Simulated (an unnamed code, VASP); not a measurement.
# Cross-check of GaGeTe between VASP and the unnamed code

Aim: how closely do two programs agree when they are given the same cell, functional and k mesh? The cell is taken from a series of runs on this material, whose earlier steps may have relaxed, scaled, displaced or heated it; both programs get it as it stands.

Main program and level: unnamed code; plane waves, with VASP 6.6.1 beside it; PBE, r2SCAN and PBE, spin-orbit coupling.

### Step 1. The structure

The cell holds 6 atoms: 2 Te, 2 Ga and 2 Ge. Its edges and angles: a = 4.072 Å, b = 4.072 Å, c = 39.700 Å, α = 90.0°, β = 90.0°, γ = 120.0°. It derives from GaGeTe. Vacuum lies along c.

### Step 2. The unnamed code: single point, PBE

The unnamed code runs on its PAW soft_1 files.

With cell and atoms fixed, the geometry can't cause a difference; cores, projectors, grids and the points listed under the comparison can.

input.yaml

```yaml
crystal:
  lattice:
    - [4.0721207881, 0.0, 0.0]
    - [-2.0360603941, 3.5265600498, 0.0]
    - [0.0, 0.0, 39.7]
  atoms:
    - { symbol: Te, position: [0.8863649167, 0.7727298333, 0.396238935] }
    - { symbol: Ga, position: [0.21969825, 0.4393965, 0.4283536047] }
    - { symbol: Ge, position: [0.21969825, 0.4393965, 0.4898808998] }
    - { symbol: Ge, position: [0.5530315833, 0.1060631667, 0.5101191002] }
    - { symbol: Ga, position: [0.5530315833, 0.1060631667, 0.5716463953] }
    - { symbol: Te, position: [0.8863649167, 0.7727298333, 0.603761065] }
  periodic: [true, true, false]
kpoints:
  mp_grid: { grid: [6, 6, 1] }
  band_path:
    path:
      - [0, 0, 0]
      - [0.5, 0, 0]
      - [0.3333333333333, 0.3333333333333, 0]
      - [0, 0, 0]
    npoints: 10
hamiltonian:
  xc: pbe
  pseudopotentials: { kind: paw, paw: { folder: soft_1 } }
scf:
  occupations: { method: fermi_dirac, width: 0.02 }
  n_extra_bands: 6
output:
  eigenvalues: true
  write_density: true
  write_potential: true
  elf: true
  volumetric_format: npy
```

Launch:

```sh
$ dft run input.yaml --threads 4 --pin off --max-ram 17510MiB --backend cpu --events-out ev --progress --plain --runs-dir out
```

Numbers of over 12 decimals in the logs are rounded to 6 here.

The program printed:

```text
scf.n_extra_bands = 6 over 43 filled bands (N_el = 86.0): the run solves 49 bands
Engine: dft, aarch64-unknown-linux-gnu
Pseudopotentials: kind: paw
Pseudopotential: Te, paw, valence charge 16, recommended cutoff 420 eV (normal), soft_1/Te.paw
Pseudopotential: Ga, paw, valence charge 13, recommended cutoff 420 eV (normal), soft_1/Ga.paw
Pseudopotential: Ge, paw, valence charge 14, recommended cutoff 420 eV (normal), soft_1/Ge.paw
Functional definition: PBE
  parameter kappa = 0.804
  parameter beta = 0.066725
  exchange = pbe_x(kappa = kappa, mu = beta*pi^2/3)
  correlation = pbe_c(beta = beta)
Crystal: 6 atoms, lattice volume = 570.115 Å³
Basis set: ecut = 420 eV, 11125 PW (Γ)
Bands: 49, of which v1, the nominal top of the filled ones, is band 43 counted from 1 (42 counted from 0)
Symmetry: 12 space group operations
Space group: P-3m1 (ITA 164), of the structure as read, at distance tolerance 8.3e-5 Å
k-points: 7 of 36
Non-local potential: Te, projectors of the file, l = 0: 2, l = 1: 2, l = 2: 2, l = 3: 1
Non-local potential: Ga, projectors of the file, l = 0: 2, l = 1: 2, l = 2: 3, l = 3: 1
Non-local potential: Ge, projectors of the file, l = 0: 2, l = 1: 2, l = 2: 3, l = 3: 1
PAW form: soft (Blöchl's): semilocal exchange-correlation on the pseudo side does not see the compensation charge
PAW one-centre angular grid: Te, 590 points (default); XC on 64 Gauss nodes
PAW one-centre angular grid: Ga, 590 points (default); XC on 64 Gauss nodes
PAW one-centre angular grid: Ge, 590 points (default); XC on 64 Gauss nodes
Initial density: superposition of atomic densities (neutral atoms: chi_scale 0, normalization atom)
Initial wavefunctions: pseudopotential atomic-orbital guess
Functional: x = pbe(κ = 0.804, μ = 0.219515), c = pbe(β = 0.066725)
iter 1 solved again at ethr=2.01e-3 eV; its pass at ethr=3.10e-3 eV (dr2=1.73e0 eV) is discarded
SCF iter   1: F=—  HF=-30117.757928 eV  |F-HF|=—  |Δ(HF+E_count)|=         —  Δρ=1.60e-2  dr2=1.73e0  ethr=2.01e-3  ⟨swp⟩=1.0  Hψ=2144  notcnv=0
preconditioner: auto → Resta (q_TF=auto, 1.991 Å⁻¹)  ε∞=1.8  [insulator: Δε(μ)=0.521 eV  Ē_g=11.828 eV  σ=0.020 eV  W_gap=1.00  n_scr=90 (ndim 8)  ℏωp=10.5 eV  f_vac=0.693  D(μ)=0.00/eV (n_scr^D=0)  ε∞_Penn≈1.8  vacuum switching on, ρ_ref=1.0e-2 e/Å³]
SCF iter   2: F=—  HF=-30117.616864 eV  |F-HF|=—  |Δ(HF+E_count)|=   1.41e-1  Δρ=9.12e-3  dr2=7.36e-1  ethr=2.01e-3  ⟨swp⟩=4.4  Hψ=815  notcnv=0  defer=5
SCF iter   3: F=—  HF=-30117.627903 eV  |F-HF|=—  |Δ(HF+E_count)|=   1.10e-2  Δρ=5.19e-3  dr2=6.74e-1  ethr=8.56e-4  ⟨swp⟩=4.0  Hψ=600  notcnv=0  defer=11
SCF iter   4: F=—  HF=-30117.551734 eV  |F-HF|=—  |Δ(HF+E_count)|=   7.62e-2  Δρ=1.01e-3  dr2=1.10e-2  ethr=7.84e-4  ⟨swp⟩=3.3  Hψ=493  notcnv=0  defer=10
SCF iter   5: F=—  HF=-30117.551076 eV  |F-HF|=—  |Δ(HF+E_count)|=   6.58e-4  Δρ=4.77e-4  dr2=9.74e-4  ethr=1.28e-5  ⟨swp⟩=3.7  Hψ=816  notcnv=0  defer=11
SCF iter   6: F=—  HF=-30117.551760 eV  |F-HF|=—  |Δ(HF+E_count)|=   6.84e-4  Δρ=1.21e-4  dr2=9.36e-5  ethr=1.13e-6  ⟨swp⟩=3.3  Hψ=712  notcnv=0  defer=11
SCF iter   7: F=—  HF=-30117.551834 eV  |F-HF|=—  |Δ(HF+E_count)|=   7.43e-5  Δρ=4.64e-5  dr2=1.18e-5  ethr=1.09e-7  ⟨swp⟩=2.7  Hψ=650  notcnv=0  defer=11
SCF iter   8: F=—  HF=-30117.551852 eV  |F-HF|=—  |Δ(HF+E_count)|=   1.78e-5  Δρ=1.48e-5  dr2=1.31e-6  ethr=1.37e-8  ⟨swp⟩=2.9  Hψ=620  notcnv=0  defer=11
SCF iter   9: F=—  HF=-30117.551854 eV  |F-HF|=—  |Δ(HF+E_count)|=   2.12e-6  Δρ=4.16e-6  dr2=1.08e-7  ethr=1.52e-9  ⟨swp⟩=2.7  Hψ=629  notcnv=0  defer=11
SCF iter  10: F=-30117.551854 eV  HF=-30117.551854 eV  |F-HF|=2.51e-10  |Δ(HF+E_count)|=   2.22e-8  Δρ=1.50e-6  dr2=8.44e-9  ethr=1.16e-10  ⟨swp⟩=14.3  Hψ=1321  notcnv=0
SCF 1 converged in 10 iterations: F = -30117.551854 eV  dr2 = 8.44e-9
  greatest PAW one-centre occupation: 0.998 electrons in one spin orbital (limit 2), on the Ge atom at site 3 (counted from 0), in its partial waves of l = 2
NSCF: frozen V_eff on 31 k-points
WARN: The output density's exchange-correlation potential varies sharply where the density is thin. Do not read a vacuum level from v_tot or v_xc, or from such a field of the output density. On a cell that repeats whose density bears no net charge and no dipole along the vacuum's axis use v_es (v_loc + v_h of the components); under efield.dipole_correction with no amplitude use v_es + v_field, which holds any externa [...]
SCF converged after 10 iterations
Free energy (F): -30117.551854 eV
Harris-Foulkes:  -30117.551854 eV  (|F-HF|=2.51e-10)
Internal energy: -30117.551854 eV  (E = F + TS)
E sigma→0 (E₀):  -30117.551854 eV
Fermi energy:    -4.565513 eV
--- Per-component energies (eV) ---
  E_band       = -2054.704977
  E_kinetic    = 751.903707
  E_local      = -312379.974245  (includes V_loc(G=0)·N_el)
  E_nonlocal   = 379.887074
  E_hartree    = 155911.899260
  E_xc         = -513.269095
  E_vxc        = -443.684937  (∫ρ·V_xc dr)
  E_paw        = -17350.841253  (= ΣΔE_a)
  E_vpaw       = -2186.642260  (= ΣTr[D̂ρ^β])
  E_aug_tail   = -0.000189  (compensation charges beyond the density's cutoff)
  E_ewald      = 143082.842888
  E_smearing   = -0.000000  (= −TS)
  E_closure    = -0.000000  (closes the sum)
  Σ components = -30117.551854   (vs F -30117.551854, Δ=0.00e0)
--- Band table (eV; the first three rows and the last of 7) ---
  k-point 0: bands = [... 39 lower, -5.5442, -5.0672, -5.0672, -5.0619, -4.0901, -3.4630, -2.8406, -1.7535, ... 2 higher]
  k-point 1: bands = [... 39 lower, -6.1401, -5.9665, -5.4680, -5.1204, -3.0249, -2.6040, -2.2521, -1.6847, ... 2 higher]
  k-point 2: bands = [... 39 lower, -6.7222, -6.5999, -6.0894, -5.7698, -3.5756, -3.0832, -2.6437, -2.2405, ... 2 higher]
  k-point 6: bands = [... 39 lower, -6.9808, -6.9808, -6.8847, -6.5761, -2.8604, -2.8604, -1.6132, -1.2478, ... 2 higher]
```

Wall time 10 s (4 threads of Arm Neoverse V1, shared host); peak memory 1.2 GiB.

In the SCF lines HF is the Harris–Foulkes energy and dr2 the Hartree energy of the density residual, in eV; the loop may stop once dr2 is under the threshold and the program's other checks hold. Hψ counts applications of the Hamiltonian.

### Step 3. VASP: single point, PBE

The same cell, functional, mesh and smearing now go to VASP, with its own data sets.

Lines of VASP's logs that name or quote its potential files are left out.

INCAR

```
SYSTEM = GaGeTe
PREC = Accurate
ENCUT = 410
EDIFF = 1E-06
NELM = 120
ISMEAR = -1
SIGMA = 0.02
LREAL = .FALSE.
ALGO = Normal
GGA = PE
NBANDS = 40
LORBIT = 11
LWAVE = .FALSE.
LCHARG = .FALSE.
ISIF = 2
LDIPOL = .TRUE.
IDIPOL = 3
DIPOL = 0.5 0.5 0.5
LVHAR = .TRUE.
LASPH = .TRUE.
GGA_COMPAT = .FALSE.
EFERMI = MIDGAP
NELMDL = -8
KPAR = 2
```

POSCAR

```
GaGeTe
1.0
    4.0721207881      0.0000000000      0.0000000000
   -2.0360603941      3.5265600498      0.0000000000
    0.0000000000      0.0000000000     39.7000000000
Te Ga Ge
2 2 2
Direct
    0.8863649167      0.7727298333      0.3962389350
    0.8863649167      0.7727298333      0.6037610650
    0.2196982500      0.4393965000      0.4283536047
    0.5530315834      0.1060631666      0.5716463953
    0.2196982500      0.4393965000      0.4898808998
    0.5530315834      0.1060631666      0.5101191002
```

KPOINTS

```
Automatic mesh
0
Gamma
6 6 1
0 0 0
```

The projector-augmented-wave data sets are Te, Ga_d and Ge_d (PBE family, release 64).

Launch:

```sh
$ mpirun -np 2 vasp_std
```

The program printed:

```text
[banner, memory and clock lines left out]
running    2 mpi-ranks, on    1 nodes
 distrk:  each k-point on    1 cores,    2 groups
 distr:  one band on    1 cores,    1 groups

 POSCAR found type information on POSCAR TeGaGe
 POSCAR found :  3 types and       6 ions
 LDA part: xc-table for (Slater+PW92), standard interpolation
 POSCAR, INCAR and KPOINTS ok, starting setup
 FFT: planning ... GRIDC
 FFT: planning ... GRID_SOFT
 FFT: planning ... GRID
 WAVECAR not read
 entering main loop
       N       E                     dE             d eps       ncg     rms          rms(c)
DAV:   1     0.468870100521E+03    0.46887E+03   -0.27606E+04   696   0.154E+03
DAV:   2     0.365006991883E+02   -0.43237E+03   -0.42378E+03   744   0.365E+02
DAV:   3    -0.200632938842E+02   -0.56564E+02   -0.56224E+02   808   0.141E+02
DAV:   4    -0.227171076273E+02   -0.26538E+01   -0.26483E+01   696   0.353E+01
DAV:   5    -0.228350220363E+02   -0.11791E+00   -0.11791E+00   880   0.658E+00
DAV:   6    -0.228368509658E+02   -0.18289E-02   -0.18289E-02   864   0.777E-01
DAV:   7    -0.228369241724E+02   -0.73207E-04   -0.73206E-04   856   0.139E-01
DAV:   8    -0.228369285216E+02   -0.43492E-05   -0.43495E-05   808   0.308E-02    0.815E+00
DAV:   9    -0.225866727989E+02    0.25026E+00   -0.29889E-01   776   0.512E+00    0.473E+00
DAV:  10    -0.225203288983E+02    0.66344E-01   -0.42802E-01   664   0.380E+00    0.678E-01
DAV:  11    -0.225247988455E+02   -0.44699E-02   -0.11117E-01   688   0.254E+00    0.408E-01
DAV:  12    -0.225256406985E+02   -0.84185E-03   -0.73425E-03   688   0.760E-01    0.218E-01
DAV:  13    -0.225255190138E+02    0.12168E-03   -0.27701E-03   728   0.328E-01    0.589E-02
DAV:  14    -0.225255754229E+02   -0.56409E-04   -0.85241E-04   720   0.150E-01    0.305E-02
[...]
DAV:  19    -0.225258140725E+02   -0.63822E-04   -0.70075E-06   472   0.132E-02    0.876E-03
DAV:  20    -0.225258460171E+02   -0.31945E-04   -0.23079E-06   464   0.103E-02    0.106E-03
DAV:  21    -0.225258609753E+02   -0.14958E-04   -0.70078E-07   456   0.422E-03    0.221E-03
DAV:  22    -0.225258727750E+02   -0.11800E-04   -0.29289E-07   400   0.301E-03    0.476E-04
DAV:  23    -0.225258817860E+02   -0.90110E-05   -0.16736E-07   424   0.146E-03    0.330E-04
DAV:  24    -0.225258851029E+02   -0.33169E-05   -0.53354E-08   424   0.118E-03    0.216E-04
DAV:  25    -0.225258869099E+02   -0.18070E-05   -0.36305E-08   408   0.733E-04    0.911E-05
DAV:  26    -0.225258872680E+02   -0.35809E-06   -0.58476E-09   376   0.503E-04
   1 F= -.22525887E+02 E0= -.22525887E+02  d E =-.305953E-11
```

From OUTCAR (step 3):

```text
ion  position               nearest neighbor table
   1  0.886  0.773  0.396-   3 2.67   3 2.67   3 2.67
   2  0.886  0.773  0.604-   4 2.67   4 2.67   4 2.67
   3  0.220  0.439  0.428-   5 2.44   1 2.67   1 2.67   1 2.67
   4  0.553  0.106  0.572-   6 2.44   2 2.67   2 2.67   2 2.67
   5  0.220  0.439  0.490-   3 2.44   6 2.48   6 2.48   6 2.48
   6  0.553  0.106  0.510-   4 2.44   5 2.48   5 2.48   5 2.48

  LATTYP: Found a hexagonal cell.
 ALAT       =     4.0721207881
 C/A-ratio  =     9.7492196489

 Subroutine GETGRP returns: Found 12 space group operations
 (whereof  2 operations were pure point group operations)

The static configuration has the point symmetry C_1h.
 The point group associated with its full space group is D_3d.

 Found      7 irreducible k-points:

   k-points           NKPTS =      7   k-points in BZ     NKDIM =      7   number of bands    NBANDS=     40

   dimension x,y,z NGX =    28 NGY =   28 NGZ =  270
   dimension x,y,z NGXF=    56 NGYF=   56 NGZF=  540

   ENCUT  =  410.0 eV  30.13 Ry    5.49 a.u.   6.72  6.72 65.54*2*pi/ulx,y,z

   NELECT =      66.0000    total number of electrons

 k-points in reciprocal lattice and weights: Automatic mesh
   0.00000000  0.00000000  0.00000000       0.028
   0.16666667  0.00000000  0.00000000       0.167
   0.33333333 -0.00000000  0.00000000       0.167
   0.50000000  0.00000000  0.00000000       0.083
   0.16666667  0.16666667  0.00000000       0.167
   0.33333333  0.16666667  0.00000000       0.333
   0.33333333  0.33333333  0.00000000       0.056

 dipolmoment           0.000000      0.000000      0.000005 electrons x Angstroem

 average (electrostatic) potential at core
       1 -96.3895       2 -96.3894       3 -72.5739       4 -72.5738       5 -80.9669
       6 -80.9669

 E-fermi :  -1.9153

 k-point     1 :       0.0000    0.0000    0.0000
  band No.  band energies     occupation
    ...
     29      -2.8863      2.00000
     30      -2.8863      2.00000
     31      -2.4072      2.00000
     32      -2.4072      2.00000
     33      -2.4020      2.00000
     34      -1.4286      0.00000
     35      -0.8240      0.00000
     36      -0.1985      0.00000
     37       0.9068      0.00000
     38       0.9068      0.00000
    ...

 k-point     2 :       0.1667    0.0000    0.0000
  band No.  band energies     occupation
    ...
     29      -3.7526      2.00000
     30      -3.4822      2.00000
     31      -3.3097      2.00000
     32      -2.8082      2.00000
     33      -2.4549      2.00000
     34      -0.3686      0.00000
     35       0.0516      0.00000
     36       0.3974      0.00000
     37       0.9705      0.00000
     38       1.4537      0.00000
    ...

 k-point     3 :       0.3333   -0.0000    0.0000
  band No.  band energies     occupation
    ...
     29      -4.1745      2.00000
     30      -4.0545      2.00000
     31      -3.9440      2.00000
     32      -3.4302      2.00000
     33      -3.1047      2.00000
     34      -0.9213      0.00000
     35      -0.4197      0.00000
     36       0.0043      0.00000
     37       0.4157      0.00000
     38       1.7122      0.00000
    ...

  Total        1.4779927      1.4779927      1.0886696     -0.0000000      0.0000000     -0.0000000
  in kB        4.1535593      4.1535593      3.0594562     -0.0000000      0.0000000     -0.0000000
  external PRESSURE =       3.7888583 kB  Pullay stress =       0.0000000 kB

  energy-cutoff  :      410.00
  volume of cell :      570.11
      direct lattice vectors                 reciprocal lattice vectors
     4.072120788  0.000000000  0.000000000     0.245572283  0.141781224  0.000000000
    -2.036060394  3.526560050  0.000000000     0.000000000  0.283562448  0.000000000
     0.000000000  0.000000000 39.700000000     0.000000000  0.000000000  0.025188917

 POSITION                                       TOTAL-FORCE (eV/Angst)
 -----------------------------------------------------------------------------------
      2.03606      2.72508     15.73069         0.000000     -0.000000     -0.132480
      2.03606      2.72508     23.96931         0.000000     -0.000000      0.132480
     -0.00000      1.54956     17.00564         0.000000     -0.000000     -0.041485
      2.03606      0.37404     22.69436         0.000000      0.000000      0.041485
     -0.00000      1.54956     19.44827        -0.000000      0.000000      0.019578
      2.03606      0.37404     20.25173         0.000000     -0.000000     -0.019578
 -----------------------------------------------------------------------------------
    total drift:                               -0.000004      0.000008      0.000563

  FREE ENERGIE OF THE ION-ELECTRON SYSTEM (eV)
  ---------------------------------------------------
  free  energy   TOTEN  =       -22.5258872680 eV

  energy  without entropy=      -22.5258872680  energy(sigma->0) =      -22.52588727

 vacuum level on the upper side and lower side of the slab         2.668         2.668

 total charge
# of ion       s       p       d       tot
------------------------------------------
    1        1.377   2.012   0.027   3.417
    2        1.377   2.012   0.027   3.417
    3        0.914   0.722   9.976  11.612
    4        0.914   0.722   9.976  11.612
    5        1.127   1.240  10.014  12.380
    6        1.127   1.240  10.014  12.380
--------------------------------------------------
tot          6.836   7.948  40.033  54.817

[... 3 further parts left out ...]
```

### Step 4. Side by side

Known differences besides the potentials themselves: the unnamed code cuts the interaction across the vacuum, VASP repeats the sheet with a dipole correction (LDIPOL); the data sets hold 86 valence electrons in the unnamed code (on its PAW soft_1 files) and 66 in VASP; the cutoff is 420 eV in the unnamed code and 410 eV in VASP. Total energies have different zeros and are not compared.

The two programs side by side:

```tsv
quantity	unnamed code	VASP	difference
gap on the k mesh (eV)	0.972	0.973	-0.002
```

A gap on the mesh is an upper bound, since the band edges may lie between its points. Where the cell holds vacuum, a pressure given here is an average over it and none of the material.

### Step 5. The unnamed code: single point, r2SCAN

With cell and atoms fixed, the geometry can't cause a difference; cores, projectors, grids and the points listed under the comparison can.

The cell is taken from a series of runs on this material, whose earlier steps may have relaxed, scaled, displaced or heated it; both programs get it as it stands.

Edit input.yaml of step 2 so:

```diff
@@ -17,12 +17,12 @@
     path:
-      - [0, 0, 0]
-      - [0.5, 0, 0]
-      - [0.3333333333333, 0.3333333333333, 0]
-      - [0, 0, 0]
-    npoints: 10
+      - [0.0, 0.0, 0.0]
+      - [0.5, 0.0, 0.0]
+      - [0.3333333333, 0.3333333333, 0.0]
+      - [0.1, 0.0, 0.0]
+    npoints: 1
 hamiltonian:
-  xc: pbe
+  xc: r2scan
   pseudopotentials: { kind: paw, paw: { folder: soft_1 } }
 scf:
-  occupations: { method: fermi_dirac, width: 0.02 }
+  occupations: { method: fixed }
   n_extra_bands: 6
```

Launch:

```sh
$ dft run input.yaml --threads 4 --pin off --max-ram 17510MiB --backend cpu --events-out ev --progress --plain --runs-dir out
```

The program printed:

```text
[...]
Crystal: 6 atoms, lattice volume = 570.115 Å³
Basis set: ecut = 500 eV, 14563 PW (Γ), exchange–correlation on 120×120×1200 points (64 copies of the dense FFT grid, shifted against one another)
Bands: 49, of which v1, the nominal top of the filled ones, is band 43 counted from 1 (42 counted from 0)
Symmetry: 12 space group operations
[...]
k-points: 7 of 36
[...]
k-point 1: bands = [... 39 lower, -6.4316, -6.2563, -5.7234, -5.3433, -2.9292, -2.5433, -2.1510, -1.5139 (-1.5139°), ... 2 higher]
  k-point 2: bands = [... 39 lower, -7.0175, -6.9158, -6.3752, -6.0256, -3.5075, -3.0411, -2.5561, -2.1528, ... 2 higher]
  k-point 6: bands = [... 39 lower, -7.2891, -7.2891, -7.2019, -6.8908, -2.8026, -2.8026, -1.5366, -1.1382, ... 2 higher]
  ° read free of the cell's end (the report's vacuum.weakly_bound_levels)
[key lines of the parts left out:]
SCF converged after 10 iterations
Free energy (F): -30177.882033 eV
Fermi energy:    -5.244908 eV
```

Run time: 18 s. Hardware: 4 threads of Arm Neoverse V1, shared host; peak memory 2.2 GiB.

(Part 1 of 2 ends here.)

[Lines on the potential files, build, host, timing and source positions are cut from VASP's logs without a mark.]

[Logs are printed without paths, hosts, clocks, repeated set-up lines and the standing remarks that a program may print on its own settings, such as how far it seeks lower states.]

[Hosts, paths, dates, database ids (printed as entryN), source tags and the programs' standing remarks are cut or masked in the printed files.]

[VASP runs that did not converge can be left out without a line of their own.]
